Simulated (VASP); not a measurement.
# CaPd (Pm-3m) in VASP: further runs

Runs on CaPd. Level: PBEsol. Tasks: vibrations by perturbation theory.

Program: VASP 6.6.1. These are calculated values, not measurements. Logs are shortened: lines on timing, memory, paths and dates and some standing lists are left out, and cuts for length are marked.

**1. The cell of the first run**

The structure is cubic, space group Pm-3m (No. 221). Conventional cell: a = 3.453 Å, b = 3.453 Å, c = 3.453 Å, α = 90.00°, β = 90.00°, γ = 90.00°. Within 3.9 Å of Ca (site symmetry m-3m) lie 8 Pd at 2.99 Å and 6 Ca at 3.45 Å. Within 3.9 Å of Pd (site symmetry m-3m) lie 8 Ca at 2.99 Å and 6 Pd at 3.45 Å.

**2. Vibrations by perturbation theory, PBEsol (volume scaled by 0.985)**

File INCAR:

```
ALGO = Normal
EDIFF = 1E-8
ENCUT = 520
GGA = PS
IBRION = 8
ISIF = 2
ISMEAR = -1
LASPH = T
LCHARG = T
LREAL = F
LWAVE = F
NELM = 100
NSW = 1
PREC = Accurate
SIGMA = 0.05
```

File KPOINTS:

```
k-points
0
Gamma
  10 10 10
```

File POSCAR:

```
CaPd
1.0
    3.4527253087      0.0000000000      0.0000000000
    0.0000000000      3.4527253087      0.0000000000
    0.0000000000      0.0000000000      3.4527253087
Ca Pd
1 1
Direct
    0.0000000000      0.0000000000      0.0000000000
    0.5000000000      0.5000000000      0.5000000000
```

Potentials or basis: VASP PAW PBE potentials, release 64 (Ca_sv, Pd).

Started as:

```console
> cat potpaw_PBE.64/Ca_sv/POTCAR potpaw_PBE.64/Pd/POTCAR > POTCAR
> mpirun -np 1 vasp_std > vasp.out
```

OUTCAR:

```text
EDIFF = 1E-8
   ENCUT = 520
   GGA = PS
   IBRION = 8
   ISIF = 2
   ISMEAR = -1
   LASPH = T
   LREAL = F
   NELM = 100
   NSW = 1
   PREC = Accurate

 ion  position               nearest neighbor table
   1  0.000  0.000  0.000-   2 2.99   2 2.99   2 2.99   2 2.99   2 2.99   2 2.99   2 2.99   2 2.99

   2  0.500  0.500  0.500-   1 2.99   1 2.99   1 2.99   1 2.99   1 2.99   1 2.99   1 2.99   1 2.99

  LATTYP: Found a simple cubic cell.
 ALAT       =     3.4527253087

  Lattice vectors:

 A1 = (   3.4527253087,   0.0000000000,   0.0000000000)
 A2 = (   0.0000000000,   3.4527253087,   0.0000000000)
 A3 = (   0.0000000000,   0.0000000000,   3.4527253087)

Analysis of symmetry for initial positions (statically):
=====================================================================
 Subroutine PRICEL returns:
 Original cell was already a primitive cell.

 Routine SETGRP: Setting up the symmetry group for a
 simple cubic supercell.

 Subroutine GETGRP returns: Found 48 space group operations
[... 9 lines left out ...]

 Routine SETGRP: Setting up the symmetry group for a
 simple cubic supercell.

 Subroutine GETGRP returns: Found 48 space group operations
[... 11 lines left out ...]
                                     Primitive cell

  volume of cell :      41.1610

  direct lattice vectors                    reciprocal lattice vectors
     3.452725309  0.000000000  0.000000000     0.289626284  0.000000000  0.000000000
     0.000000000  3.452725309  0.000000000     0.000000000  0.289626284  0.000000000
     0.000000000  0.000000000  3.452725309     0.000000000  0.000000000  0.289626284

  length of vectors
     3.452725309  3.452725309  3.452725309     0.289626284  0.289626284  0.289626284

  position of ions in fractional coordinates (direct lattice)
     0.000000000  0.000000000  0.000000000
     0.500000000  0.500000000  0.500000000

  ion indices of the primitive-cell ions
   primitive index   ion index
                 1           1
                 2           2

[... 545 lines left out ...]
  in kB       11.1107303     11.1107303     11.1107303     -0.0000000      0.0000000      0.0000000
  external PRESSURE =      11.1107303 kB  Pullay stress =       0.0000000 kB

 VOLUME and BASIS-vectors are now :
 -----------------------------------------------------------------------------
  energy-cutoff  :      520.00
  volume of cell :       41.16
      direct lattice vectors                 reciprocal lattice vectors
     3.452725309  0.000000000  0.000000000     0.289626284  0.000000000  0.000000000
     0.000000000  3.452725309  0.000000000     0.000000000  0.289626284  0.000000000
     0.000000000  0.000000000  3.452725309     0.000000000  0.000000000  0.289626284

 POSITION                                       TOTAL-FORCE (eV/Angst)
 -----------------------------------------------------------------------------------
      0.00000      0.00000      0.00000         0.000000      0.000000      0.000000
      1.72636      1.72636      1.72636         0.000000      0.000000      0.000000
 -----------------------------------------------------------------------------------
    total drift:                                0.000000      0.000000      0.000000

  FREE ENERGIE OF THE ION-ELECTRON SYSTEM (eV)
  ---------------------------------------------------
  free  energy   TOTEN  =        -9.3167888565 eV

  energy  without entropy=       -9.3094591210  energy(sigma->0) =       -9.31312399

[... ionic steps 2 to 3 ...]

--------------------------------------- Ionic step        4  -------------------------------------------

------------------------ aborting loop because EDIFF is reached ----------------------------------------

[... ionic steps 5 to 6 ...]

--------------------------------------- Ionic step        7  -------------------------------------------

 Free energy of the ion-electron system (eV)
  ---------------------------------------------------
  ---------------------------------------------------
  free energy    TOTEN  =        -0.25888747 eV

  energy without entropy =       -0.25888747

------------------------ aborting loop because EDIFF is reached ----------------------------------------

 INTERNAL STRAIN TENSOR  FOR ION    2  DIRECTION 1   (eV/Angst):
 -----------------------------------------------------------------------------
     0.01732 -0.00000  0.00000
    -0.00000 -0.00381  0.00000
     0.00000  0.00000 -0.00381

 INTERNAL STRAIN TENSOR FOR ION    2 for displacements in x,y,z  (eV/Angst):
          X           Y           Z          XY          YZ          ZX
  --------------------------------------------------------------------------------
  x     0.00000     0.00000     0.00000     0.00000     0.00000     0.00000
  y     0.00000     0.00000     0.00000     0.00000     0.00000     0.00000
  z     0.00000     0.00000     0.00000     0.00000     0.00000     0.00000

 SECOND DERIVATIVES (NOT SYMMETRIZED)
 ------------------------------------
               1X          1Y          1Z          2X          2Y          2Z
  1X    -2.966508   -0.000000    0.000000    2.966508    0.000000   -0.000000
  1Y    -0.000000   -2.966508    0.000000    0.000000    2.966508   -0.000000
  1Z    -0.000000    0.000000   -2.966508    0.000000   -0.000000    2.966508
  2X     2.949570    0.000000    0.000000   -2.949570   -0.000000    0.000000
  2Y     0.000000    2.949570   -0.000000   -0.000000   -2.949570    0.000000
  2Z    -0.000000   -0.000000    2.949570    0.000000    0.000000   -2.949570

 Eigenvectors and eigenvalues of the dynamical matrix
 ----------------------------------------------------

   1 f  =    4.986382 THz    31.330364 2PiTHz  166.327808 cm-1    20.622011 meV
             X         Y         Z           dx          dy          dz
      0.000000  0.000000  0.000000     0.852972   -0.000000    0.000000
      1.726363  1.726363  1.726363    -0.521956   -0.000000    0.000000
[... 21 lines left out ...]
   6 f/i=    0.006356 THz     0.039937 2PiTHz    0.212016 cm-1     0.026287 meV
             X         Y         Z           dx          dy          dz
      0.000000  0.000000  0.000000    -0.071939    0.246067    0.454658
      1.726363  1.726363  1.726363    -0.117561    0.402120    0.742995

--------------------------------------------------------------------------------------------------------

 ELASTIC MODULI CONTR FROM IONIC RELAXATION (kBar)
 Direction    XX          YY          ZZ          XY          YZ          ZX
 --------------------------------------------------------------------------------
 XX           0.0000      0.0000      0.0000      0.0000      0.0000      0.0000
 YY           0.0000      0.0000      0.0000      0.0000      0.0000      0.0000
 ZZ           0.0000      0.0000      0.0000      0.0000      0.0000      0.0000
 XY           0.0000      0.0000      0.0000      0.0000      0.0000      0.0000
 YZ           0.0000      0.0000      0.0000      0.0000      0.0000      0.0000
 ZX           0.0000      0.0000      0.0000      0.0000      0.0000      0.0000
 --------------------------------------------------------------------------------
```

OSZICAR:

```text
N       E                     dE             d eps       ncg     rms          rms(c)
DAV:   1     0.135448100200E+03    0.13545E+03   -0.10366E+04  1568   0.141E+03
DAV:   2    -0.575026781634E+01   -0.14120E+03   -0.13694E+03  1808   0.326E+02
DAV:   3    -0.953606022304E+01   -0.37858E+01   -0.37483E+01  2306   0.543E+01
DAV:   4    -0.964965293258E+01   -0.11359E+00   -0.11353E+00  2048   0.773E+00
[... 55 lines left out ...]
RMM:  13    -0.258887489357E+00    0.28320E-07   -0.41014E-08  7795   0.808E-05    0.129E-06
RMM:  14    -0.258887499895E+00   -0.10538E-07   -0.25241E-08  7455   0.665E-05    0.206E-06
RMM:  15    -0.258887477996E+00    0.21899E-07   -0.12319E-08  6630   0.609E-05    0.221E-07
RMM:  16    -0.258887473129E+00    0.48668E-08   -0.14776E-08  6085   0.576E-05    0.289E-07
 Linear response finished
```

stdout:

```text
POSCAR found type information on POSCAR CaPd
 POSCAR found :  2 types and       2 ions
 scaLAPACK will be used
 -----------------------------------------------------------------------------
|                                                                             |
|                                                                             |
|     You enforced a specific xc type in the INCAR file but a different       |
|     I HOPE YOU KNOW WHAT YOU ARE DOING!                                     |
|                                                                             |
 -----------------------------------------------------------------------------

 LDA part: xc-table for (Slater+PW92), standard interpolation
 POSCAR, INCAR and KPOINTS ok, starting setup
 FFT: planning ... GRIDC
 FFT: planning ... GRID_SOFT
 FFT: planning ... GRID
 WAVECAR not read
 entering main loop
 Linear response reoptimize wavefunctions to high precision
 Linear response DOF=           2
 Linear response progress:
 first order change of Fermi-energy  -0.49223E-03
 force on displaced ion       1 direction 1 :  -2.967   0.000   0.000
 Linear response progress:
 first order change of Fermi-energy   0.72266E-03
 force on displaced ion       2 direction 1 :  -2.950  -0.000   0.000
 Linear response finished
```

It took 4.2 min on 1 thread of Intel Xeon 6975P-C, shared host; peak memory 0.32 GiB.

What came out:

```
Highest phonon frequency at Γ, LO-TO splitting left out : 166 cm⁻¹
```

Phonon frequencies in cm⁻¹ (negative: imaginary):
```
              q point        frequencies
(0.000, 0.000, 0.000)  0 0 0 166 166 166
```

Caveat: the cell differs from its parent crystal (volume scaled by 0.985); the cell wasn't relaxed at this level first, which shifts response properties; the PAW data sets were made with another functional, which shifts forces and pressure a little.

**3. Vibrations by perturbation theory, PBEsol**

This run uses another cell than the first one, of 20.89 Å³/atom, 1.015 times its volume.

File INCAR:

```
SYSTEM = CaPd
PREC = Accurate
ENCUT = 520
EDIFF = 1E-8
ISMEAR = -1
SIGMA = 0.05
LREAL = .FALSE.
LASPH = .TRUE.
NELM = 60
ALGO = Normal
ISIF = 2
LWAVE = .FALSE.
LCHARG = .FALSE.
GGA = PS
IBRION = 8
NSW = 1
```

File KPOINTS:

```
regular mesh
0
G
  10 10 10
  0 0 0
```

File POSCAR:

```
CaPd
1.0
    3.4701636111      0.0000000000      0.0000000000
    0.0000000000      3.4701636111      0.0000000000
    0.0000000000      0.0000000000      3.4701636111
Ca Pd
1 1
Direct
    0.0000000000      0.0000000000      0.0000000000
    0.5000000000      0.5000000000      0.5000000000
```

Potentials or basis: VASP PAW PBE potentials, release 64 (Ca_sv, Pd).

Started as:

```console
> cat potpaw_PBE.64/Ca_sv/POTCAR potpaw_PBE.64/Pd/POTCAR > POTCAR
> mpirun -np 1 vasp_std > vasp.out
```

OUTCAR:

```text
SYSTEM = CaPd
   PREC = Accurate
   ENCUT = 520
   EDIFF = 1E-8
   ISMEAR = -1
   LREAL = .FALSE.
   LASPH = .TRUE.
   NELM = 60
   ISIF = 2
   GGA = PS
   IBRION = 8
   NSW = 1

 ion  position               nearest neighbor table
   1  0.000  0.000  0.000-   2 3.01   2 3.01   2 3.01   2 3.01   2 3.01   2 3.01   2 3.01   2 3.01

   2  0.500  0.500  0.500-   1 3.01   1 3.01   1 3.01   1 3.01   1 3.01   1 3.01   1 3.01   1 3.01

  LATTYP: Found a simple cubic cell.
 ALAT       =     3.4701636111

  Lattice vectors:

[... 663 lines left out ...]
               1X          1Y          1Z          2X          2Y          2Z
  1X    -2.800706    0.000000    0.000000    2.800706    0.000000    0.000000
  1Y     0.000000   -2.800706    0.000000    0.000000    2.800706    0.000000
  1Z     0.000000    0.000000   -2.800706    0.000000    0.000000    2.800706
  2X     2.797206   -0.000000    0.000000   -2.797206    0.000000   -0.000000
  2Y    -0.000000    2.797206    0.000000    0.000000   -2.797206   -0.000000
  2Z    -0.000000   -0.000000    2.797206    0.000000    0.000000   -2.797206

 Eigenvectors and eigenvalues of the dynamical matrix
 ----------------------------------------------------

   1 f  =    4.847987 THz    30.460799 2PiTHz  161.711432 cm-1    20.049653 meV
             X         Y         Z           dx          dy          dz
      0.000000  0.000000  0.000000     0.852452    0.000000    0.000000
      1.735082  1.735082  1.735082    -0.522805   -0.000000    0.000000
[... 21 lines left out ...]
   6 f/i=    0.001351 THz     0.008487 2PiTHz    0.045056 cm-1     0.005586 meV
             X         Y         Z           dx          dy          dz
      0.000000  0.000000  0.000000    -0.371596   -0.367752   -0.000000
      1.735082  1.735082  1.735082    -0.605900   -0.599633    0.000000

--------------------------------------------------------------------------------------------------------

 ELASTIC MODULI CONTR FROM IONIC RELAXATION (kBar)
 Direction    XX          YY          ZZ          XY          YZ          ZX
 --------------------------------------------------------------------------------
 XX           0.0000      0.0000      0.0000      0.0000      0.0000      0.0000
 YY           0.0000      0.0000      0.0000      0.0000      0.0000      0.0000
 ZZ           0.0000      0.0000      0.0000      0.0000      0.0000      0.0000
 XY           0.0000      0.0000      0.0000      0.0000      0.0000      0.0000
 YZ           0.0000      0.0000      0.0000      0.0000      0.0000      0.0000
 ZX           0.0000      0.0000      0.0000      0.0000      0.0000      0.0000
 --------------------------------------------------------------------------------
```

OSZICAR:

```text
N       E                     dE             d eps       ncg     rms          rms(c)
DAV:   1     0.136174764317E+03    0.13617E+03   -0.10368E+04  1568   0.141E+03
DAV:   2    -0.537078857596E+01   -0.14155E+03   -0.13726E+03  1778   0.329E+02
DAV:   3    -0.950507986058E+01   -0.41343E+01   -0.40951E+01  2318   0.544E+01
DAV:   4    -0.963288202240E+01   -0.12780E+00   -0.12775E+00  2070   0.822E+00
[... 52 lines left out ...]
RMM:  11    -0.259073512813E+00   -0.28203E-06    0.42219E-08  7584   0.193E-04    0.187E-05
RMM:  12    -0.259073832533E+00   -0.31972E-06   -0.65217E-08  7643   0.109E-04    0.337E-06
RMM:  13    -0.259073817568E+00    0.14966E-07   -0.31118E-08  7734   0.677E-05    0.160E-06
RMM:  14    -0.259073817244E+00    0.32345E-09   -0.29914E-08  7442   0.529E-05    0.193E-06
 Linear response finished
```

stdout:

```text
POSCAR found type information on POSCAR CaPd
 POSCAR found :  2 types and       2 ions
 scaLAPACK will be used
 -----------------------------------------------------------------------------
|                                                                             |
|                                                                             |
|     You enforced a specific xc type in the INCAR file but a different       |
|     I HOPE YOU KNOW WHAT YOU ARE DOING!                                     |
|                                                                             |
 -----------------------------------------------------------------------------

 LDA part: xc-table for (Slater+PW92), standard interpolation
 POSCAR, INCAR and KPOINTS ok, starting setup
 FFT: planning ... GRIDC
 FFT: planning ... GRID_SOFT
 FFT: planning ... GRID
 WAVECAR not read
 entering main loop
 Linear response reoptimize wavefunctions to high precision
 Linear response DOF=           2
 Linear response progress:
 first order change of Fermi-energy  -0.47808E-03
 force on displaced ion       1 direction 1 :  -2.801   0.000  -0.000
 Linear response progress:
 first order change of Fermi-energy   0.70389E-03
 force on displaced ion       2 direction 1 :  -2.797  -0.000  -0.000
 Linear response finished
```

It took 4.8 min on 1 thread of Intel Xeon 6975P-C, shared host; peak memory 0.32 GiB.

Results:

* Highest phonon frequency at Γ, LO-TO splitting left out: 162 cm⁻¹

Phonon frequencies in cm⁻¹ (negative: imaginary):
| q point | frequencies |
| --- | --- |
| (0.000, 0.000, 0.000) | 0 0 0 162 162 162 |

Caveat: the PAW data sets were made with another functional, which shifts forces and pressure a little.

[end of part 1 of 2]
